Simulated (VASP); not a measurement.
# CsCaF3 (Pm-3m): formation energy of a point defect, part 7 of 7

How easily does a point defect form in CsCaF3 (Pm-3m)? The host is relaxed first, then a supercell is run with and without the defect. The start is a computed cell from the Materials Project.

VASP 6.6.1, plane waves and PAW; the level of theory is named at each step.

So far. Step 5 (Reference Cs): The run ended after 3 ionic steps, 0.001 eV below its first step, once forces and stress met EDIFFG = -0.02. Step 5 (Reference Cs): Energy at zero smearing: -0.92641 eV.

### Step 9. The defect cell, charge 1

Level of this step: PBEsol; plane waves and PAW (Cs_sv, Ca_pv, F) (VASP).

This cell carries charge +1, set by NELECT and balanced by a uniform background.

INCAR reads:

```
SYSTEM = Cs13Ca12F36
PREC = Normal
ENCUT = 400
EDIFF = 1E-05
NELM = 120
ISMEAR = 0
SIGMA = 0.05
LREAL = Auto
ALGO = Fast
GGA = PS
NELECT = 464
LORBIT = 11
LWAVE = True
LCHARG = .FALSE.
NCORE = 4
IBRION = 2
NSW = 50
ISIF = 2
EDIFFG = -0.03
POTIM = 0.4
MAXMIX = 40
ISYM = 0
```

POSCAR reads:

```
Cs13Ca12F36
1.0
    8.9723027924      4.4861513962      0.0000000000
   -8.9723027924      8.9723027924      0.0000000000
    0.0000000000      0.0000000000      8.9723027924
Cs Ca F
13 12 36
Direct
    0.0000000000      0.0000000000      0.0000000000
    0.3333333300      0.3333333300      0.0000000000
    0.6666666700      0.1666666700      0.0000000000
    0.0000000000      0.0000000000      0.5000000000
    0.3333333300      0.3333333300      0.5000000000
    0.6639633000      0.1680034600      0.5021950000
    0.0000000000      0.5000000000      0.0000000000
    0.3333333300      0.8333333300      0.0000000000
    0.6666666700      0.6666666700      0.0000000000
    0.0000000000      0.5000000000      0.5000000000
    0.3333333300      0.8333333300      0.5000000000
    0.6666666700      0.6666666700      0.5000000000
    0.4972194800      0.1229033300      0.3770500500
    0.0000000000      0.2500000000      0.2500000000
    0.3276629400      0.0854369700      0.2458341400
    0.6666666700      0.4166666700      0.2500000000
    0.0000000000      0.2500000000      0.7500000000
    0.3333333300      0.0833333300      0.7500000000
    0.6666666700      0.4166666700      0.7500000000
    0.0000000000      0.7500000000      0.2500000000
    0.3333333300      0.5833333300      0.2500000000
    0.6666666700      0.9166666700      0.2500000000
    0.0000000000      0.7500000000      0.7500000000
    0.3333333300      0.5833333300      0.7500000000
    0.6666666700      0.9166666700      0.7500000000
    0.1666666700      0.1666666700      0.2500000000
    0.5015631900      0.9969942500      0.2511753200
    0.8333333300      0.3333333300      0.2500000000
    0.1666666700      0.4166666700      0.2500000000
    0.4972832100      0.2506589900      0.2494676100
    0.8333333300      0.0833333300      0.2500000000
    0.0000000000      0.2500000000      0.0000000000
    0.3333333300      0.0833333300      0.0000000000
    0.6666666700      0.4166666700      0.0000000000
    0.1666666700      0.1666666700      0.7500000000
    0.5000000000      0.0000000000      0.7500000000
    0.8333333300      0.3333333300      0.7500000000
    0.1666666700      0.4166666700      0.7500000000
    0.5000000000      0.2500000000      0.7500000000
    0.8333333300      0.0833333300      0.7500000000
    0.0000000000      0.2500000000      0.5000000000
    0.3318905200      0.0861626000      0.5019432000
    0.6666666700      0.4166666700      0.5000000000
    0.1666666700      0.6666666700      0.2500000000
    0.5000000000      0.5000000000      0.2500000000
    0.8333333300      0.8333333300      0.2500000000
    0.1666666700      0.9166666700      0.2500000000
    0.5000000000      0.7500000000      0.2500000000
    0.8333333300      0.5833333300      0.2500000000
    0.0000000000      0.7500000000      0.0000000000
    0.3333333300      0.5833333300      0.0000000000
    0.6666666700      0.9166666700      0.0000000000
    0.1666666700      0.6666666700      0.7500000000
    0.5000000000      0.5000000000      0.7500000000
    0.8333333300      0.8333333300      0.7500000000
    0.1666666700      0.9166666700      0.7500000000
    0.5000000000      0.7500000000      0.7500000000
    0.8333333300      0.5833333300      0.7500000000
    0.0000000000      0.7500000000      0.5000000000
    0.3333333300      0.5833333300      0.5000000000
    0.6666666700      0.9166666700      0.5000000000
```

KPOINTS reads:

```
Automatic mesh
0
Gamma
1 1 2
0 0 0
```

The projector-augmented-wave data sets are Cs_sv, Ca_pv and F (PBE family, release 64).

The run is started by

```
> mpirun -np 4 vasp_std
```

Log:

```text
[... set-up lines as in an earlier step ...]
 entering main loop
       N       E                     dE             d eps       ncg     rms          rms(c)
DAV:   1     0.935886578699E+04    0.93589E+04   -0.12530E+05  1192   0.192E+03
DAV:   2     0.302641506447E+04   -0.63325E+04   -0.59051E+04  1128   0.612E+02
DAV:   3     0.547969630149E+03   -0.24784E+04   -0.23059E+04  1220   0.317E+02
DAV:   4    -0.255504211280E+03   -0.80347E+03   -0.77352E+03  1648   0.169E+02
DAV:   5    -0.313480060133E+03   -0.57976E+02   -0.57559E+02  1704   0.545E+01BRMIX: very serious problems
 the old and the new charge density differ
 old charge density:   465.00000 new  463.99988
    0.284E+01
RMM:   6    -0.287152231972E+03    0.26328E+02   -0.10773E+02  1778   0.204E+01    0.110E+01
RMM:   7    -0.286674422803E+03    0.47781E+00   -0.23308E+01  1812   0.764E+00    0.835E+00
RMM:   8    -0.286396026578E+03    0.27840E+00   -0.76851E+00  1777   0.648E+00    0.342E+00
RMM:   9    -0.286126593529E+03    0.26943E+00   -0.23202E+00  1849   0.295E+00    0.956E-01
[...]
RMM:  14    -0.286198381469E+03   -0.85798E-03   -0.12234E-02  1842   0.156E-01    0.811E-02
RMM:  15    -0.286198630174E+03   -0.24871E-03   -0.41043E-03  1792   0.947E-02    0.337E-02
RMM:  16    -0.286198786244E+03   -0.15607E-03   -0.18492E-03  1584   0.507E-02    0.170E-02
WARNING in EDDRMM: call to ZHEGV failed, returncode =   8  4    198
RMM:  17    -0.286198874058E+03   -0.87814E-04   -0.90518E-04  1508   0.339E-02    0.984E-03
RMM:  18    -0.286198915550E+03   -0.41492E-04   -0.46758E-04  1474   0.241E-02    0.116E-02
RMM:  19    -0.286198939520E+03   -0.23970E-04   -0.25323E-04  1427   0.173E-02    0.176E-02
RMM:  20    -0.286198952369E+03   -0.12849E-04   -0.13489E-04  1256   0.137E-02    0.281E-02
RMM:  21    -0.286198957536E+03   -0.51671E-05   -0.69868E-05   987   0.126E-02
   1 F= -.28619896E+03 E0= -.28619896E+03  d E =-.286199E+03
[... from here on, the cycles between the ionic steps are left out ...]
   2 F= -.25060446E+03 E0= -.25060446E+03  d E =0.355945E+02
[...]
WARNING in EDDRMM: call to ZHEGV failed, returncode =   6  3    193
[...]
WARNING in EDDRMM: call to ZHEGV failed, returncode =   6  3    231
[...]
WARNING in EDDRMM: call to ZHEGV failed, returncode =   6  3    134
WARNING in EDDRMM: call to ZHEGV failed, returncode =   6  3    163
[...]
WARNING in EDDRMM: call to ZHEGV failed, returncode =   6  3    224
[...]
WARNING in EDDRMM: call to ZHEGV failed, returncode =   6  3    212
   3 F= -.30488963E+03 E0= -.30488963E+03  d E =-.186907E+02
   4 F= -.30520013E+03 E0= -.30520013E+03  d E =-.190012E+02
[...]
WARNING in EDDRMM: call to ZHEGV failed, returncode =   8  4    188
   5 F= -.30571384E+03 E0= -.30571384E+03  d E =-.195149E+02
[...]
WARNING in EDDRMM: call to ZHEGV failed, returncode =   8  4    215
WARNING in EDDRMM: call to ZHEGV failed, returncode =   6  3     68
[...]
WARNING in EDDRMM: call to ZHEGV failed, returncode =   6  3     41
[...]
WARNING in EDDRMM: call to ZHEGV failed, returncode =   8  4     71
[...]
WARNING in EDDRMM: call to ZHEGV failed, returncode =   8  4    153
   6 F= -.23603559E+03 E0= -.23603559E+03  d E =0.696783E+02
[...]
WARNING in EDDRMM: call to ZHEGV failed, returncode =   6  3    185
[...]
WARNING in EDDRMM: call to ZHEGV failed, returncode =   8  4    115
   7 F= -.28505085E+03 E0= -.28503844E+03  d E =0.206630E+02
[...]
WARNING in EDDRMM: call to ZHEGV failed, returncode =   6  3    191
[...]
WARNING in EDDRMM: call to ZHEGV failed, returncode =   6  3    214
   8 F= -.31303989E+03 E0= -.31303989E+03  d E =-.732605E+01
[...]
WARNING in EDDRMM: call to ZHEGV failed, returncode =   8  4    196
WARNING in EDDRMM: call to ZHEGV failed, returncode =   8  4    182
[...]
WARNING in EDDRMM: call to ZHEGV failed, returncode =   6  3    159
[...]
WARNING in EDDRMM: call to ZHEGV failed, returncode =   6  3    143
   9 F= -.31359284E+03 E0= -.31359284E+03  d E =-.787900E+01
[...]
WARNING in EDDRMM: call to ZHEGV failed, returncode =   8  4    173
  10 F= -.31378827E+03 E0= -.31378827E+03  d E =-.807443E+01
[...]
WARNING in EDDRMM: call to ZHEGV failed, returncode =   6  3    161
[...]
WARNING in EDDRMM: call to ZHEGV failed, returncode =   6  3    203
[...]
WARNING in EDDRMM: call to ZHEGV failed, returncode =   6  3    171
  11 F= -.31382559E+03 E0= -.31382559E+03  d E =-.811175E+01
[...]
WARNING in EDDRMM: call to ZHEGV failed, returncode =   6  3    215
[...]
WARNING in EDDRMM: call to ZHEGV failed, returncode =   6  3    205
[...]
WARNING in EDDRMM: call to ZHEGV failed, returncode =   8  4    129
  12 F= -.31564422E+03 E0= -.31564422E+03  d E =-.181863E+01
[...]
WARNING in EDDRMM: call to ZHEGV failed, returncode =   6  3    166
[...]
WARNING in EDDRMM: call to ZHEGV failed, returncode =   6  3    170
[...]
WARNING in EDDRMM: call to ZHEGV failed, returncode =   6  3    194
  13 F= -.31575851E+03 E0= -.31575851E+03  d E =-.193292E+01
[...]
WARNING in EDDRMM: call to ZHEGV failed, returncode =   6  3    177
WARNING in EDDRMM: call to ZHEGV failed, returncode =   8  4    195
[...]
WARNING in EDDRMM: call to ZHEGV failed, returncode =   6  3    155
WARNING in EDDRMM: call to ZHEGV failed, returncode =   8  4    180
WARNING in EDDRMM: call to ZHEGV failed, returncode =   8  4    161
[...]
WARNING in EDDRMM: call to ZHEGV failed, returncode =   6  3    133
  14 F= -.31626186E+03 E0= -.31626186E+03  d E =-.503347E+00
[...]
WARNING in EDDRMM: call to ZHEGV failed, returncode =   6  3    211
[...]
hard stop encountered!  aborting job ...
[...]
soft stop encountered!  aborting job ...
  15 F= -.31648751E+03 E0= -.31648751E+03  d E =-.436519E-20
 writing wavefunctions
 deleting file STOPCAR
```

It took 50 min on 4 MPI ranks of AMD EPYC 7R43, shared host; peak memory 0.97 GiB.

The stop cut the electronic loop of the last step short, so that step is set aside; the step before it may be unsound too where the loop had begun to diverge.

The run met its time limit with a largest force of 1.07 eV/Å at its last finished step, so it is continued.

### Step 10. Going on with the relaxation, charge 1

This cell carries charge +1, set by NELECT and balanced by a uniform background.

INCAR, as its differences from that of step 9:

```diff
@@ -19,3 +19,3 @@
 EDIFFG = -0.03
-POTIM = 0.4
+POTIM = 0.25
 MAXMIX = 40
```

POSCAR reads:

```
Cs13Ca12F36
1.0
    8.9723027924      4.4861513962      0.0000000000
   -8.9723027924      8.9723027924      0.0000000000
    0.0000000000      0.0000000000      8.9723027924
Cs Ca F
13 12 36
Direct
    0.9908561833      0.9967249821      0.9935569355
    0.3347635115      0.3370424994      0.9982717310
    0.6678032128      0.1671836321      0.9992182361
    0.9976260061      0.9979144894      0.5023192896
    0.3334016260      0.3361665582      0.5011638249
    0.7503126362      0.1907589804      0.5650904148
    0.0005113401      0.5009193370      0.0002694738
    0.3336172674      0.8302643904      0.9981265976
    0.6661413872      0.6663083278      0.9999856416
    0.0012658883      0.5019447134      0.4995196091
    0.3320943674      0.8299242530      0.5014929501
    0.6662856298      0.6664543383      0.5000124004
    0.5070428688      0.1230803329      0.3829332782
    0.9962817318      0.2538193348      0.2479042608
    0.2669555164      0.0684724561      0.2000112546
    0.6709152376      0.4227800932      0.2489813014
    0.0123650189      0.2535827094      0.7579782338
    0.3330993721      0.0829336961      0.7523798800
    0.6650376456      0.4193060437      0.7512488733
    0.9967531348      0.7455958258      0.2504058130
    0.3341233014      0.5836583136      0.2498263160
    0.6724030444      0.9114369770      0.2497248549
    0.9999287167      0.7492040831      0.7497189534
    0.3337077623      0.5838046764      0.7501919554
    0.6640269072      0.9133981388      0.7503924845
    0.1567735839      0.1768652744      0.2561713501
    0.4940050707      0.9692361360      0.2179816894
    0.8316823998      0.3317481686      0.2511548991
    0.1661962202      0.4158062737      0.2501108469
    0.4910894627      0.2727220543      0.2206900242
    0.8335247679      0.0841246878      0.2503361658
    0.9998188421      0.2487649889      0.9998333559
    0.3405747518      0.0849486887      0.9852425332
    0.6670942514      0.4163513495      0.9989514674
    0.1653421749      0.1666935251      0.7523374419
    0.5009936017      0.0013132345      0.7484340135
    0.8393703129      0.3408656078      0.7615283702
    0.1661693525      0.4159814311      0.7496924259
    0.5008873222      0.2492814747      0.7488106572
    0.8389369532      0.0794053826      0.7596971491
    0.0119731598      0.2525284506      0.4985287430
    0.2887389059      0.0765002079      0.5219481334
    0.6663379661      0.4146652803      0.5002916203
    0.1664990126      0.6671275925      0.2502366496
    0.4997825618      0.5004278443      0.2502588379
    0.8365102933      0.8335946020      0.2493656728
    0.1600605964      0.9064345718      0.2540944163
    0.4999962974      0.7492051915      0.2503614986
    0.8344356617      0.5842609678      0.2500743525
    0.0005053014      0.7513388525      0.0005291227
    0.3331467356      0.5831141250      0.9997249611
    0.6688360366      0.9175372283      0.9985687758
    0.1667241599      0.6667398369      0.7496540622
    0.4995309687      0.4995416608      0.7499606339
    0.8341468634      0.8345170678      0.7505574138
    0.1660712391      0.9167847498      0.7518811053
    0.4998491660      0.7502976902      0.7498775402
    0.8333652759      0.5831340437      0.7497967001
    0.0004956168      0.7505666827      0.4996027000
    0.3329574550      0.5831997446      0.5002900849
    0.6665076545      0.9185224190      0.5003653419
```

KPOINTS is that of step 9.

The run is started by

```
> mpirun -np 4 vasp_std
```

Log:

```text
[... set-up lines as in an earlier step ...]
 entering main loop
       N       E                     dE             d eps       ncg     rms          rms(c)
DAV:   1     0.928802689405E+04    0.92880E+04   -0.12485E+05  1168   0.192E+03
DAV:   2     0.299514316847E+04   -0.62929E+04   -0.58637E+04  1120   0.609E+02
DAV:   3     0.558375722763E+03   -0.24368E+04   -0.22529E+04  1198   0.315E+02
DAV:   4    -0.279222210507E+03   -0.83760E+03   -0.80543E+03  1670   0.166E+02
DAV:   5    -0.343576852090E+03   -0.64355E+02   -0.64059E+02  1704   0.549E+01BRMIX: very serious problems
 the old and the new charge density differ
 old charge density:   465.00000 new  463.99988
    0.280E+01
RMM:   6    -0.317274662136E+03    0.26302E+02   -0.10955E+02  1780   0.201E+01    0.106E+01
RMM:   7    -0.316674249024E+03    0.60041E+00   -0.20213E+01  1797   0.729E+00    0.795E+00
RMM:   8    -0.316237499331E+03    0.43675E+00   -0.60896E+00  1782   0.576E+00    0.240E+00
RMM:   9    -0.316184287971E+03    0.53211E-01   -0.19912E+00  1839   0.261E+00    0.816E-01
RMM:  10    -0.316315597261E+03   -0.13131E+00   -0.13361E+00  1836   0.190E+00    0.159E+00
RMM:  11    -0.316256123452E+03    0.59474E-01   -0.26430E-01  1806   0.111E+00    0.495E-01
RMM:  12    -0.316259126767E+03   -0.30033E-02   -0.11116E-01  1832   0.582E-01    0.133E-01
RMM:  13    -0.316261432437E+03   -0.23057E-02   -0.26257E-02  1854   0.239E-01    0.138E-01
WARNING in EDDRMM: call to ZHEGV failed, returncode =   8  4    141
RMM:  14    -0.316262207169E+03   -0.77473E-03   -0.82366E-03  1776   0.140E-01    0.163E-01
RMM:  15    -0.316261561205E+03    0.64596E-03   -0.86577E-03  1782   0.144E-01    0.481E-02
RMM:  16    -0.316261849344E+03   -0.28814E-03   -0.21776E-03  1715   0.801E-02    0.840E-02
RMM:  17    -0.316261842973E+03    0.63713E-05   -0.91855E-04  1588   0.478E-02    0.598E-02
RMM:  18    -0.316261836498E+03    0.64750E-05   -0.66770E-04  1603   0.352E-02    0.262E-02
WARNING in EDDRMM: call to ZHEGV failed, returncode =   8  4    141
WARNING in EDDRMM: call to ZHEGV failed, returncode =   6  3    193
RMM:  19    -0.316261845827E+03   -0.93288E-05   -0.29012E-04  1513   0.279E-02    0.113E-02
WARNING in EDDRMM: call to ZHEGV failed, returncode =   6  3    167
RMM:  20    -0.316261851766E+03   -0.59393E-05   -0.16813E-04  1474   0.211E-02    0.891E-03
RMM:  21    -0.316261856659E+03   -0.48928E-05   -0.87617E-05  1283   0.170E-02
   1 F= -.31626186E+03 E0= -.31626186E+03  d E =-.316262E+03
[...]
WARNING in EDDRMM: call to ZHEGV failed, returncode =   6  3    205
[...]
WARNING in EDDRMM: call to ZHEGV failed, returncode =   8  4    231
[...]
WARNING in EDDRMM: call to ZHEGV failed, returncode =   6  3    142
WARNING in EDDRMM: call to ZHEGV failed, returncode =   6  3    194
[... from here on, the cycles between the ionic steps are left out ...]
[...]
WARNING in EDDRMM: call to ZHEGV failed, returncode =   8  4    216
  22 F= -.31772704E+03 E0= -.31772704E+03  d E =-.340936E-01
[...]
WARNING in EDDRMM: call to ZHEGV failed, returncode =   6  3    229
[...]
WARNING in EDDRMM: call to ZHEGV failed, returncode =   6  3    144
[...]
WARNING in EDDRMM: call to ZHEGV failed, returncode =   6  3    210
  25 F= -.31774736E+03 E0= -.31774736E+03  d E =-.190909E-01
[...]
WARNING in EDDRMM: call to ZHEGV failed, returncode =   8  4    140
[...]
WARNING in EDDRMM: call to ZHEGV failed, returncode =   8  4    165
[...]
WARNING in EDDRMM: call to ZHEGV failed, returncode =   8  4    178
  28 F= -.31778574E+03 E0= -.31778574E+03  d E =-.297063E-01
[...]
WARNING in EDDRMM: call to ZHEGV failed, returncode =   6  3    195
WARNING in EDDRMM: call to ZHEGV failed, returncode =   6  3    203
[...]
WARNING in EDDRMM: call to ZHEGV failed, returncode =   6  3    125
[...]
WARNING in EDDRMM: call to ZHEGV failed, returncode =   6  3    151
WARNING in EDDRMM: call to ZHEGV failed, returncode =   6  3    155
WARNING in EDDRMM: call to ZHEGV failed, returncode =   6  3    189
WARNING in EDDRMM: call to ZHEGV failed, returncode =   6  3    165
WARNING in EDDRMM: call to ZHEGV failed, returncode =   6  3    166
WARNING in EDDRMM: call to ZHEGV failed, returncode =   6  3    180
  31 F= -.31780581E+03 E0= -.31780581E+03  d E =-.200754E-01
[...]
WARNING in EDDRMM: call to ZHEGV failed, returncode =   6  3    140
[...]
WARNING in EDDRMM: call to ZHEGV failed, returncode =   6  3    146
[...]
WARNING in EDDRMM: call to ZHEGV failed, returncode =   8  4    154
WARNING in EDDRMM: call to ZHEGV failed, returncode =   8  4    164
  34 F= -.31790360E+03 E0= -.31790360E+03  d E =-.641560E-01
[...]
WARNING in EDDRMM: call to ZHEGV failed, returncode =   6  3    177
WARNING in EDDRMM: call to ZHEGV failed, returncode =   8  4    175
WARNING in EDDRMM: call to ZHEGV failed, returncode =   6  3    188
WARNING in EDDRMM: call to ZHEGV failed, returncode =   6  3    213
[...]
WARNING in EDDRMM: call to ZHEGV failed, returncode =   6  3    227
[...]
WARNING in EDDRMM: call to ZHEGV failed, returncode =   6  3    143
[...]
WARNING in EDDRMM: call to ZHEGV failed, returncode =   6  3    140
WARNING in EDDRMM: call to ZHEGV failed, returncode =   6  3    145
WARNING in EDDRMM: call to ZHEGV failed, returncode =   8  4    144
[...]
WARNING in EDDRMM: call to ZHEGV failed, returncode =   6  3    125
  37 F= -.31796923E+03 E0= -.31796923E+03  d E =-.633817E-01
[...]
WARNING in EDDRMM: call to ZHEGV failed, returncode =   8  4    164
  40 F= -.31801262E+03 E0= -.31801262E+03  d E =-.433906E-01
[...]
WARNING in EDDRMM: call to ZHEGV failed, returncode =   8  4    127
[...]
WARNING in EDDRMM: call to ZHEGV failed, returncode =   6  3    129
  42 F= -.31808651E+03 E0= -.31808651E+03  d E =-.549841E-01
[...]
hard stop encountered!  aborting job ...
[...]
soft stop encountered!  aborting job ...
  43 F= -.31811351E+03 E0= -.31811351E+03  d E =-.157409E-11
 writing wavefunctions
 deleting file STOPCAR
```

It took 50 min on 4 MPI ranks; peak memory 0.96 GiB.

The run was stopped at its time limit, so it gives no result of its own.

### Step 11. Results

| Item | Value |
| --- | --- |
| result | none |

What this shows: The session ends without its result: «relax the defect» crashed; «relax the defect» at charge -1 met its time limit; «relax the defect» at charge +1 met its time limit.

[Lines on the potential files, build, host, timing and source positions are cut from VASP's logs without a mark.]

[Logs are printed without paths, hosts, clocks, repeated set-up lines and the standing remarks that a program may print on its own settings, such as how far it seeks lower states.]

[Hosts, paths, dates, database ids (printed as entryN), source tags and the programs' standing remarks are cut or masked in the printed files.]

[In band tables of VASP the shares of atoms and orbitals are scaled to a sum of 1 inside the atoms' spheres.]

[Runs that stopped without an error message from VASP are left out.]
